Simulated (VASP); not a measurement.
# Lattice of CaMn2Bi2 across functionals and dispersion corrections, part 2 of 2

Aim: relax CaMn2Bi2 at several levels and hold each cell against experiment. The start is a computed cell from the Materials Project.

VASP 6.6.1, plane waves and PAW; the level of theory is named at each step.

Still holding for the runs below: The magnetic order is the lowest of the few collinear ones that converged above; longer or canted patterns were not tried.

So far. Step 8 (Relaxation with LDA): It ends with a largest force of 0.008 eV/Å and a pressure of 0.01 GPa. The conventional cell has a = 4.291 and c = 7.621 Å. The largest moment is 3.37 μB. Step 9 (Relaxation with PBEsol): It ends at 26.07 Å³/atom, -9.0 % from the start, with -0.01 GPa left. The conventional cell has a = 4.458 and c = 7.575 Å. The largest moment is 3.81 μB.

## (10) Relaxation with PBE

This step: PBE, spin-polarised from an antiferromagnetic start; plane waves and PAW (Ca_sv, Mn_pv, Bi_d) (VASP 6.6.1).

PBE, the usual starting point, adds the gradient of the density.

File INCAR:

```
SYSTEM = CaMn2Bi2
PREC = Accurate
ENCUT = 520
EDIFF = 1E-06
NELM = 100
ISMEAR = -1
SIGMA = 0.05
LREAL = .FALSE.
ALGO = Normal
GGA = PE
NBANDS = 43
ISPIN = 2
MAGMOM = 0 3.9 -3.9 -0 0
LASPH = .TRUE.
LMAXMIX = 4
LORBIT = 11
LWAVE = .FALSE.
LCHARG = .FALSE.
KPAR = 8
IBRION = 2
NSW = 60
ISIF = 3
EDIFFG = -0.01
```

File POSCAR:

```
CaMn2Bi2
1.0
    4.6263818529      0.0000000000      0.0000000000
   -2.3131909265      4.0065642123      0.0000000000
    0.0000000000      0.0000000000      7.7287920000
Ca Mn Bi
1 2 2
Direct
    0.0000000000      0.0000000000      0.0000000000
    0.6666666700      0.3333333300      0.6207350000
    0.3333333300      0.6666666700      0.3792650000
    0.6666666700      0.3333333300      0.2488090000
    0.3333333300      0.6666666700      0.7511910000
```

File KPOINTS:

```
Automatic mesh
0
Gamma
7 7 4
0 0 0
```

Potentials, in the order of the species: Ca_sv, Mn_pv and Bi_d (PBE family, release 64).

The run is started by

```
$ mpirun -np 8 vasp_std
```

The job ended after 8.1 min (8 MPI ranks of AMD EPYC 7R13 (Zen 3), shared host; peak memory 4.2 GiB).

The steps of the relaxation:

| step | energy less that of the first step (eV) | largest force (eV/Å) | pressure (GPa) | volume (Å³) |
| --- | --- | --- | --- | --- |
| 1 | 0.0000 | 0.3752 | -1.33 | 143.26 |
| 2 | -0.0507 | 0.1900 | 0.08 | 138.38 |
| 3 | -0.0513 | 0.1612 | 0.26 | 137.84 |
| 4 | -0.0543 | 0.1047 | 0.11 | 138.51 |
| 5 | -0.0552 | 0.0450 | -0.07 | 139.20 |
| 6 | -0.0579 | 0.0468 | -0.12 | 139.42 |
| 7 | -0.0611 | 0.0504 | -0.37 | 140.05 |
| 8 | -0.0630 | 0.0248 | -0.13 | 139.12 |
| 9 | -0.0632 | 0.0139 | -0.02 | 138.71 |
| 10 | -0.0633 | 0.0167 | 0.01 | 138.70 |
| 11 | -0.0633 | 0.0195 | 0.01 | 138.69 |
| 12 | -0.0634 | 0.0091 | -0.01 | 138.73 |

| conventional cell, symmetrised | before | after | change |
| --- | --- | --- | --- |
| a (Å) | 4.626 | 4.572 | -1.2 % |
| b (Å) | 4.626 | 4.572 | -1.2 % |
| c (Å) | 7.729 | 7.664 | -0.8 % |
| volume (Å³/atom) | 28.65 | 27.75 | -3.2 % |

The atoms that moved most (Å, as changes of fractional coordinates times the final cell):

| atom | dx | dy | dz | length |
| --- | --- | --- | --- | --- |
| Mn2 | 0.000 | 0.000 | -0.089 | 0.089 |
| Mn3 | 0.000 | 0.000 | 0.089 | 0.089 |
| Bi5 | 0.000 | 0.000 | -0.023 | 0.023 |
| Bi4 | 0.000 | 0.000 | 0.023 | 0.023 |

Final coordinates:

```
Ca Mn Bi
1.0
     4.57190    0.00000    0.00000
    -2.28595    3.95938    0.00000
     0.00000    0.00000    7.66372
Ca Mn Bi
1 2 2
Direct
  0.00000 0.00000 0.00000
  0.66667 0.33333 0.60916
  0.33333 0.66667 0.39084
  0.66667 0.33333 0.25186
  0.33333 0.66667 0.74814
```

Spin moment in the PAW sphere by atom:

| atom | spin moment in the PAW sphere (μB) |
| --- | --- |
| Ca1 | 0.00 |
| Mn2 | 3.94 |
| Mn3 | -3.94 |
| Bi4 | 0.01 |
| Bi5 | -0.01 |

It ends at 27.75 Å³/atom, -3.2 % from the start, with -0.01 GPa left. The conventional cell has a = 4.572 and c = 7.664 Å. The largest moment is 3.94 μB.

## (11) Relaxation with r2SCAN

This step: r2SCAN, spin-polarised from an antiferromagnetic start; plane waves and PAW (Ca_sv, Mn_pv, Bi_d) (VASP 6.6.1).

r2SCAN adds the kinetic-energy density, costs more than a GGA and is run with LASPH.

Edit INCAR of step 10 so:

```diff
@@ -9,3 +9,4 @@
 ALGO = Normal
-GGA = PE
+METAGGA = R2SCAN
+LASPH = .TRUE.
 NBANDS = 43
@@ -13,3 +14,2 @@
 MAGMOM = 0 3.9 -3.9 -0 0
-LASPH = .TRUE.
 LMAXMIX = 4
```

POSCAR is that of step 10.

KPOINTS is that of step 10.

The run is started by

```
$ mpirun -np 8 vasp_std
```

The job ended after 22 min (8 MPI ranks; peak memory 4.4 GiB).

The steps of the relaxation:

| step | energy less that of the first step (eV) | largest force (eV/Å) | pressure (GPa) | volume (Å³) |
| --- | --- | --- | --- | --- |
| 1 | 0.0000 | 0.2114 | -0.67 | 143.26 |
| 2 | -0.0188 | 0.0844 | 0.12 | 140.78 |
| 3 | -0.0189 | 0.0736 | 0.18 | 140.60 |
| 4 | -0.0189 | 0.0703 | 0.20 | 140.55 |
| 5 | -0.0198 | 0.0341 | 0.01 | 141.12 |
| 6 | -0.0197 | 0.0279 | -0.05 | 141.34 |
| 7 | -0.0198 | 0.0281 | -0.03 | 141.23 |
| 8 | -0.0200 | 0.0198 | -0.03 | 141.22 |
| 9 | -0.0201 | 0.0135 | -0.05 | 141.21 |
| 10 | -0.0201 | 0.0126 | -0.05 | 141.21 |
| 11 | -0.0202 | 0.0018 | 0.03 | 140.95 |

| conventional cell, symmetrised | before | after | change |
| --- | --- | --- | --- |
| a (Å) | 4.626 | 4.627 | +0.0 % |
| b (Å) | 4.626 | 4.627 | +0.0 % |
| c (Å) | 7.729 | 7.601 | -1.7 % |
| volume (Å³/atom) | 28.65 | 28.19 | -1.6 % |

The atoms that moved most (Å, as changes of fractional coordinates times the final cell):

| atom | dx | dy | dz | length |
| --- | --- | --- | --- | --- |
| Mn2 | 0.000 | 0.000 | -0.024 | 0.024 |
| Mn3 | 0.000 | 0.000 | 0.024 | 0.024 |

Final coordinates:

```
Ca Mn Bi
1.0
     4.62745    0.00000    0.00000
    -2.31372    4.00749    0.00000
     0.00000    0.00000    7.60069
Ca Mn Bi
1 2 2
Direct
  0.00000 0.00000 0.00000
  0.66667 0.33333 0.61757
  0.33333 0.66667 0.38243
  0.66667 0.33333 0.24924
  0.33333 0.66667 0.75076
```

It ends at 28.19 Å³/atom, -1.6 % from the start, with 0.03 GPa left. The conventional cell has a = 4.627 and c = 7.601 Å. The largest moment is 4.29 μB.

## (12) Relaxation with PBE + D3(BJ)

This step: PBE with D3(BJ), spin-polarised from an antiferromagnetic start; plane waves and PAW (Ca_sv, Mn_pv, Bi_d) (VASP 6.6.1).

A dispersion term adds the long-range attraction that semilocal functionals lack. D3 with Becke-Johnson damping keeps a finite attraction at short range.

Edit INCAR of step 11 so:

```diff
@@ -9,4 +9,4 @@
 ALGO = Normal
-METAGGA = R2SCAN
-LASPH = .TRUE.
+GGA = PE
+IVDW = 12
 NBANDS = 43
@@ -14,2 +14,3 @@
 MAGMOM = 0 3.9 -3.9 -0 0
+LASPH = .TRUE.
 LMAXMIX = 4
```

POSCAR is that of step 11.

KPOINTS is that of step 11.

The run is started by

```
$ mpirun -np 8 vasp_std
```

It took 14 min on 8 MPI ranks; peak memory 4.4 GiB; 1.9 h of CPU time.

It ends at 26.01 Å³/atom, -9.2 % from the start, with 0.00 GPa left. The conventional cell has a = 4.461 and c = 7.545 Å. The largest moment is 3.84 μB. Against plain PBE, the dispersion term moves a by -2.4 % and c by -1.5 %.

## (13) Relaxation with r2SCAN + rVV10

This step: r2SCAN with rVV10, spin-polarised from an antiferromagnetic start; plane waves and PAW (Ca_sv, Mn_pv, Bi_d) (VASP 6.6.1).

LUSE_VDW switches on a nonlocal correlation term for dispersion.

Edit INCAR of step 12 so:

```diff
@@ -9,4 +9,8 @@
 ALGO = Normal
-GGA = PE
-IVDW = 12
+METAGGA = R2SCAN
+LUSE_VDW = .TRUE.
+IVDW_NL = 2
+BPARAM = 11.95
+CPARAM = 0.0093
+LASPH = .TRUE.
 NBANDS = 43
@@ -14,3 +18,2 @@
 MAGMOM = 0 3.9 -3.9 -0 0
-LASPH = .TRUE.
 LMAXMIX = 4
```

POSCAR is that of step 12.

KPOINTS is that of step 12.

The run is started by

```
$ mpirun -np 8 vasp_std
```

Elapsed: 26 min, on 8 MPI ranks; peak memory 6.7 GiB.

It ends at 27.75 Å³/atom, -3.2 % from the start, with -0.01 GPa left. The conventional cell has a = 4.605 and c = 7.554 Å. The largest moment is 4.27 μB. Against plain r2SCAN, the dispersion term moves a by -0.5 % and c by -0.6 %.

## (14) Relaxation with PBE + TS

This step: PBE with TS, spin-polarised from an antiferromagnetic start; plane waves and PAW (Ca_sv, Mn_pv, Bi_d) (VASP 6.6.1).

The Tkatchenko-Scheffler scheme scales free-atom polarisabilities by Hirshfeld volumes.

Edit INCAR of step 13 so:

```diff
@@ -9,8 +9,4 @@
 ALGO = Normal
-METAGGA = R2SCAN
-LUSE_VDW = .TRUE.
-IVDW_NL = 2
-BPARAM = 11.95
-CPARAM = 0.0093
-LASPH = .TRUE.
+GGA = PE
+IVDW = 20
 NBANDS = 43
@@ -18,2 +14,3 @@
 MAGMOM = 0 3.9 -3.9 -0 0
+LASPH = .TRUE.
 LMAXMIX = 4
```

POSCAR is that of step 13.

KPOINTS is that of step 13.

The run is started by

```
$ mpirun -np 8 vasp_std
```

Run time: 16 min. Hardware: 8 MPI ranks; peak memory 4.3 GiB.

Plain TS starts from free neutral atoms, whose polarisability is far too large for alkali and alkaline-earth ions, so it can overbind such cells badly.

It ends at 25.83 Å³/atom, -9.8 % from the start, with 0.00 GPa left. The conventional cell has a = 4.399 and c = 7.706 Å. The largest moment is 3.78 μB. Against plain PBE, the dispersion term moves a by -3.8 % and c by +0.6 %.

## (15) Relaxation with revPBE + D3(BJ)

This step: revPBE with D3(BJ), spin-polarised from an antiferromagnetic start; plane waves and PAW (Ca_sv, Mn_pv, Bi_d) (VASP 6.6.1).

revPBE by itself binds more weakly than PBE and expands cells; dispersion terms fitted to it are the larger for that.

Edit INCAR of step 14 so:

```diff
@@ -9,4 +9,4 @@
 ALGO = Normal
-GGA = PE
-IVDW = 20
+GGA = RE
+IVDW = 12
 NBANDS = 43
```

POSCAR is that of step 14.

KPOINTS is that of step 14.

The run is started by

```
$ mpirun -np 8 vasp_std
```

Elapsed: 9.3 min, on 8 MPI ranks; peak memory 4.3 GiB.

It ends at 25.53 Å³/atom, -10.9 % from the start, with -0.01 GPa left. The conventional cell has a = 4.429 and c = 7.513 Å. The largest moment is 3.85 μB.

## (16) The cells as a table

This step: relaxed cells at several levels; plane waves and PAW (VASP 6.6.1).

This step runs nothing: it gathers the runs above.

Lengths are those of the conventional cell; cost is the wall time of each run, as given at its step, times its ranks, without the set-up around it. Results by level, by row:

| level | volume (Å³/atom) | change from the start (%) | a (Å) | c (Å) | largest site moment (μB) | cost (core minutes) |
| --- | --- | --- | --- | --- | --- | --- |
| LDA | 24.3 | -15.2 | 4.291 | 7.621 | 3.374 | 102 |
| PBEsol | 26.07 | -9 | 4.458 | 7.575 | 3.81 | 73.2 |
| PBE | 27.75 | -3.2 | 4.572 | 7.664 | 3.944 | 64.9 |
| r2SCAN | 28.19 | -1.6 | 4.627 | 7.601 | 4.287 | 174 |
| PBE + D3(BJ) | 26.01 | -9.2 | 4.461 | 7.545 | 3.841 | 114 |
| r2SCAN + rVV10 | 27.75 | -3.2 | 4.605 | 7.554 | 4.273 | 206 |
| PBE + TS | 25.83 | -9.8 | 4.399 | 7.706 | 3.783 | 125 |
| revPBE + D3(BJ) | 25.53 | -10.9 | 4.429 | 7.513 | 3.851 | 74.4 |

## (17) Outcome

| Item | Value |
| --- | --- |
| volume, LDA | 24.30 Å³/atom |
| volume, PBEsol | 26.07 Å³/atom |
| volume, PBE | 27.75 Å³/atom |
| volume, r2SCAN | 28.19 Å³/atom |
| volume, PBE + D3(BJ) | 26.01 Å³/atom |
| volume, r2SCAN + rVV10 | 27.75 Å³/atom |
| volume, PBE + TS | 25.83 Å³/atom |
| volume, revPBE + D3(BJ) | 25.53 Å³/atom |

**Reading.** For CaMn2Bi2 the levels give volumes between 24.30 Å³/atom (LDA) and 28.19 Å³/atom (r2SCAN), a spread of 16.0 %, while the cost of the finished runs spans a factor of 3.2. Within 1 % of experiment on every length: r2SCAN and r2SCAN + rVV10. The nearest is r2SCAN. Thermal and zero-point expansion, often some tenths of a per cent in length, bear on this order: with the measured lengths lowered by an assumed 0.4 % the nearest is still r2SCAN. The costs hold the number of ionic steps as well as the price of the functional. The closing table has room for seven levels; PBE + TS stands in the table of levels alone. Adding D3(BJ) to PBE changes the volume by -6.2 % (a by -2.4 % and c by -1.5 %). Adding rVV10 to r2SCAN changes the volume by -1.6 % (a by -0.5 % and c by -0.6 %). Adding TS to PBE changes the volume by -6.9 % (a by -3.8 % and c by +0.6 %). Plain TS (PBE + TS) starts from free neutral atoms, far too polarisable for alkali and alkaline-earth ions, and can overbind such cells badly. Within 0.02 Å all end in space group P-3m1; the runs can't lower the symmetry of the start. Only a few collinear orders were tried, on the cell as listed. Spin-orbit coupling is left out. The largest site moment differs between levels, from 3.37 μB (LDA) to 4.29 μB (r2SCAN); larger moments and larger volumes go together in magnets, so the two can't be judged apart. Each is a single relaxation on the plane waves of the start cell, so larger changes of volume carry a basis-set error that was not tested here.

Computed beside measured:

```
              quantity  measured             LDA          PBEsol             PBE          r2SCAN    PBE + D3(BJ)  r2SCAN + rVV10  revPBE + D3(BJ)
lattice constant a (Å)     4.629  4.291 (-7.3 %)  4.458 (-3.7 %)  4.572 (-1.2 %)  4.627 (-0.0 %)  4.461 (-3.6 %)  4.605 (-0.5 %)   4.429 (-4.3 %)
lattice constant c (Å)     7.628  7.621 (-0.1 %)  7.575 (-0.7 %)  7.664 (+0.5 %)  7.601 (-0.4 %)  7.545 (-1.1 %)  7.554 (-1.0 %)   7.513 (-1.5 %)
```

Measured values from arxiv:1907.07203 (2019).

How well it matches: For the lattice constant a, of the levels listed nearest comes r2SCAN (-0.0 %) and farthest LDA (-7.3 %). For the lattice constant c, of the levels listed nearest comes LDA (-0.1 %) and farthest revPBE + D3(BJ) (-1.5 %). The order used has no net moment, like the sample's, but its pattern may differ, so the match is not graded. For lattice constants the calculation has a static lattice, without zero-point motion or thermal expansion (measured at up to 296 K).

[Lines on the potential files, build, host, timing and source positions are cut from VASP's logs without a mark.]

[Logs are printed without paths, hosts, clocks, repeated set-up lines and the standing remarks that a program may print on its own settings, such as how far it seeks lower states.]

[Hosts, paths, dates, database ids (printed as entryN), source tags and the programs' standing remarks are cut or masked in the printed files.]

[A measured line is paired with the nearest computed mode of its activity, which favours agreement.]

[In band tables of VASP the shares of atoms and orbitals are scaled to a sum of 1 inside the atoms' spheres.]
